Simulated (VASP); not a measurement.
# ZnNi (Cm) in VASP: further runs, part 2 of 2

VASP 6.6.1. The steps go on from the part before.

**3. Single point, PBEsol**

The input, INCAR:

```
SYSTEM = ZnNi
  PREC = Accurate
  ENCUT = 600
  EDIFF = 1E-6
  ISMEAR = 0
  SIGMA = 0.15
  LREAL = .FALSE.
  LASPH = .TRUE.
  NELM = 120
  ALGO = Normal
  ISIF = 2
  LWAVE = .FALSE.
  LCHARG = .FALSE.
  GGA = PS
  NBANDS = 18
  GGA_COMPAT = .FALSE.
```

The input, KPOINTS:

```
regular mesh
0
G
  18 18 14
  0 0 0
```

The input, POSCAR:

```
ZnNi
1.0
    2.7541809127      0.0000000000      0.0000000000
    0.0000000000      2.7541809127      0.0000000000
    0.0000000000      0.0000000000      3.2140000000
Zn Ni
1 1
Direct
    0.5000000000      0.5000000000      0.5000000000
   -0.0445559222     -0.0445559222     -0.0445559222
```

Potentials or basis: VASP PAW PBE potentials, release 64 (Zn, Ni).

On the command line:

```console
$ cat potpaw_PBE.64/Zn/POTCAR potpaw_PBE.64/Ni/POTCAR > POTCAR
$ mpirun -np 1 vasp_std > vasp.out
```

OUTCAR:

```text
SYSTEM = ZnNi
   PREC = Accurate
   ENCUT = 600
   EDIFF = 1E-6
   ISMEAR = 0
   LREAL = .FALSE.
   LASPH = .TRUE.
   NELM = 120
   ISIF = 2
   GGA = PS

 ion  position               nearest neighbor table
   1  0.500  0.500  0.500-   2 2.30   2 2.44   2 2.44   2 2.49   2 2.58   2 2.62   2 2.62   2 2.75

   2  0.955  0.955  0.955-   1 2.30   1 2.44   1 2.44   1 2.49   1 2.58   1 2.62   1 2.62   1 2.75

  LATTYP: Found a simple tetragonal cell.
 ALAT       =     2.7541809127
 C/A-ratio  =     1.1669531167

  Lattice vectors:

 A1 = (   2.7541809127,   0.0000000000,   0.0000000000)
 A2 = (   0.0000000000,   2.7541809127,   0.0000000000)
 A3 = (   0.0000000000,   0.0000000000,   3.2140000000)

Analysis of symmetry for initial positions (statically):
=====================================================================
 Subroutine PRICEL returns:
 Original cell was already a primitive cell.

 Routine SETGRP: Setting up the symmetry group for a
 simple tetragonal supercell.

 Subroutine GETGRP returns: Found  2 space group operations
 (whereof  2 operations were pure point group operations)
 out of a pool of 16 trial point group operations.

The static configuration has the point symmetry C_1h.

Analysis of symmetry for dynamics (positions and initial velocities):
=====================================================================
 Subroutine PRICEL returns:
 Original cell was already a primitive cell.

 Routine SETGRP: Setting up the symmetry group for a
 simple tetragonal supercell.

 Subroutine GETGRP returns: Found  2 space group operations
 (whereof  2 operations were pure point group operations)
 out of a pool of 16 trial point group operations.

The dynamic configuration has the point symmetry C_1h.

 Subroutine INISYM returns: Found  2 space group operations
 (whereof  2 operations are pure point group operations),
 and found     1 'primitive' translations

[... 111 lines left out ...]
   IALGO  =     38    algorithm
   IMIX   =      4    mixing-type and parameters
     AMIX     =   0.40;   BMIX     =  1.00
     AMIX_MAG =   1.60;   BMIX_MAG =  1.00
  volume/ion in A,a.u.               =      12.19        82.26
  Fermi-wavevector in a.u.,A,eV,Ry     =   1.581996  2.989539 34.051467  2.502712
  Thomas-Fermi vector in A             =   2.681987
   LORBIT       =      0    0 simple, 1 ext, 2 COOP (PROOUT), +10 PAW based schemes
   GGA     = PS    functional components
   LHFCALC =     F    Hartree Fock is set to
   AEXX    =    0.0000 exact exchange contribution
   IVDW    =     0    specifies the selected vdW correction
   LEPSILON=     F    determine dielectric tensor
   LRPA    =     F    only Hartree local field effects (RPA)
 non-spin polarized calculation
 Gauss-broadening in eV      SIGMA  =   0.15
  energy-cutoff  :      600.00
  volume of cell :       24.38
 maximum number of plane-waves:       833
 NGX is ok and might be reduce to    24
   NGX = 11   NGY = 11   NGZ = 13

 number of electron      21.9999993 magnetization

 Free energy of the ion-electron system (eV)
  ---------------------------------------------------
  ext. energy  EPLUGINS =         0.00000000
  ---------------------------------------------------
  free energy    TOTEN  =        -8.09059863 eV

  energy without entropy =       -8.08390615  energy(sigma->0) =       -8.08725239

 E-fermi :   5.7816     XC(G=0): -12.8134

 val. band max:        5.7770703582   @ k =   0.4444   0.2222   0.3571
 cond. band min:       5.7854139077   @ k =  -0.4444  -0.2222   0.3571
 fundamental gap:      0.0083435495
 Fermi energy:         5.7815966872

 k-point     1 :       0.0000    0.0000    0.0000
  band No.  band energies     occupation
      1      -4.2112      2.00000
      2      -1.8117      2.00000
      3      -1.7242      2.00000
      4      -1.0156      2.00000
      5      -0.9760      2.00000
      6      -0.8344      2.00000
[... 481 lines left out ...]
      5      -0.9330      2.00000
      6      -0.5273      2.00000
[... 10 lines left out ...]
     17      20.8512      0.00000
     18      22.7599      0.00000

 [... further k-points ...]

------------------------ aborting loop because EDIFF is reached ----------------------------------------

  FORCE on cell =-STRESS in cart. coord.  units (eV):
  Direction    XX          YY          ZZ          XY          YZ          ZX
  --------------------------------------------------------------------------------------
  -------------------------------------------------------------------------------------
  Total       -0.8580890     -0.8580890     -0.5602713      0.2302984      0.4075114      0.4075114
  in kB      -56.3913043    -56.3913043    -36.8195245     15.1345939     26.7805504     26.7805528
  external PRESSURE =     -49.8673777 kB  Pullay stress =       0.0000000 kB

 VOLUME and BASIS-vectors are now :
 -----------------------------------------------------------------------------
  energy-cutoff  :      600.00
  volume of cell :       24.38
      direct lattice vectors                 reciprocal lattice vectors
     2.754180913  0.000000000  0.000000000     0.363084355  0.000000000  0.000000000
     0.000000000  2.754180913  0.000000000     0.000000000  0.363084355  0.000000000
     0.000000000  0.000000000  3.214000000     0.000000000  0.000000000  0.311138768

 POSITION                                       TOTAL-FORCE (eV/Angst)
 -----------------------------------------------------------------------------------
      1.37709      1.37709      1.60700        -0.676110     -0.676110     -1.006807
      2.63147      2.63147      3.07080         0.676110      0.676110      1.006807
 -----------------------------------------------------------------------------------
    total drift:                                0.000438      0.000438      0.000428

  FREE ENERGIE OF THE ION-ELECTRON SYSTEM (eV)
  ---------------------------------------------------
  free  energy   TOTEN  =        -8.0905986275 eV

  energy  without entropy=       -8.0839061520  energy(sigma->0) =       -8.08725239
```

stdout:

```text
POSCAR found type information on POSCAR ZnNi
 POSCAR found :  2 types and       2 ions
 scaLAPACK will be used
 -----------------------------------------------------------------------------
|                                                                             |
|                                                                             |
|     You enforced a specific xc type in the INCAR file but a different       |
|     I HOPE YOU KNOW WHAT YOU ARE DOING!                                     |
|                                                                             |
 -----------------------------------------------------------------------------

 LDA part: xc-table for (Slater+PW92), standard interpolation
 POSCAR, INCAR and KPOINTS ok, starting setup
 FFT: planning ... GRIDC
 FFT: planning ... GRID_SOFT
 FFT: planning ... GRID
 WAVECAR not read
 entering main loop
```

Run time: 9.8 min. Hardware: 1 thread of Intel Xeon 8259CL, shared host; peak memory 0.73 GiB.

Results:

| Property | Result |
| --- | --- |
| Free energy | -8.0906 eV |
| Pressure | -5.0 GPa |
| Largest force | 1.388 eV/Å |
| Band gap on the k mesh | zero (band 11 reaches 10.16 eV, above the bottom of band 12 at 5.00 eV) |

Forces in eV/Å, atoms in the order of the input:
```
Zn  -0.676 -0.676 -1.007
Ni   0.676  0.676  1.007
```

Stress tensor (GPa, compression positive):
```
-5.64  1.51  2.68
 1.51 -5.64  2.68
 2.68  2.68 -3.68
```

Caveat: the cell differs from its parent crystal (all Ni atoms moved +0.225 Å, as atom 2 towards its neighbour atom 1 (Zn) at 2.525 Å); the PAW data sets were made with another functional, which shifts forces and pressure a little. Spin polarisation is off, so any magnetic state and its effect on volume and gap are missing.
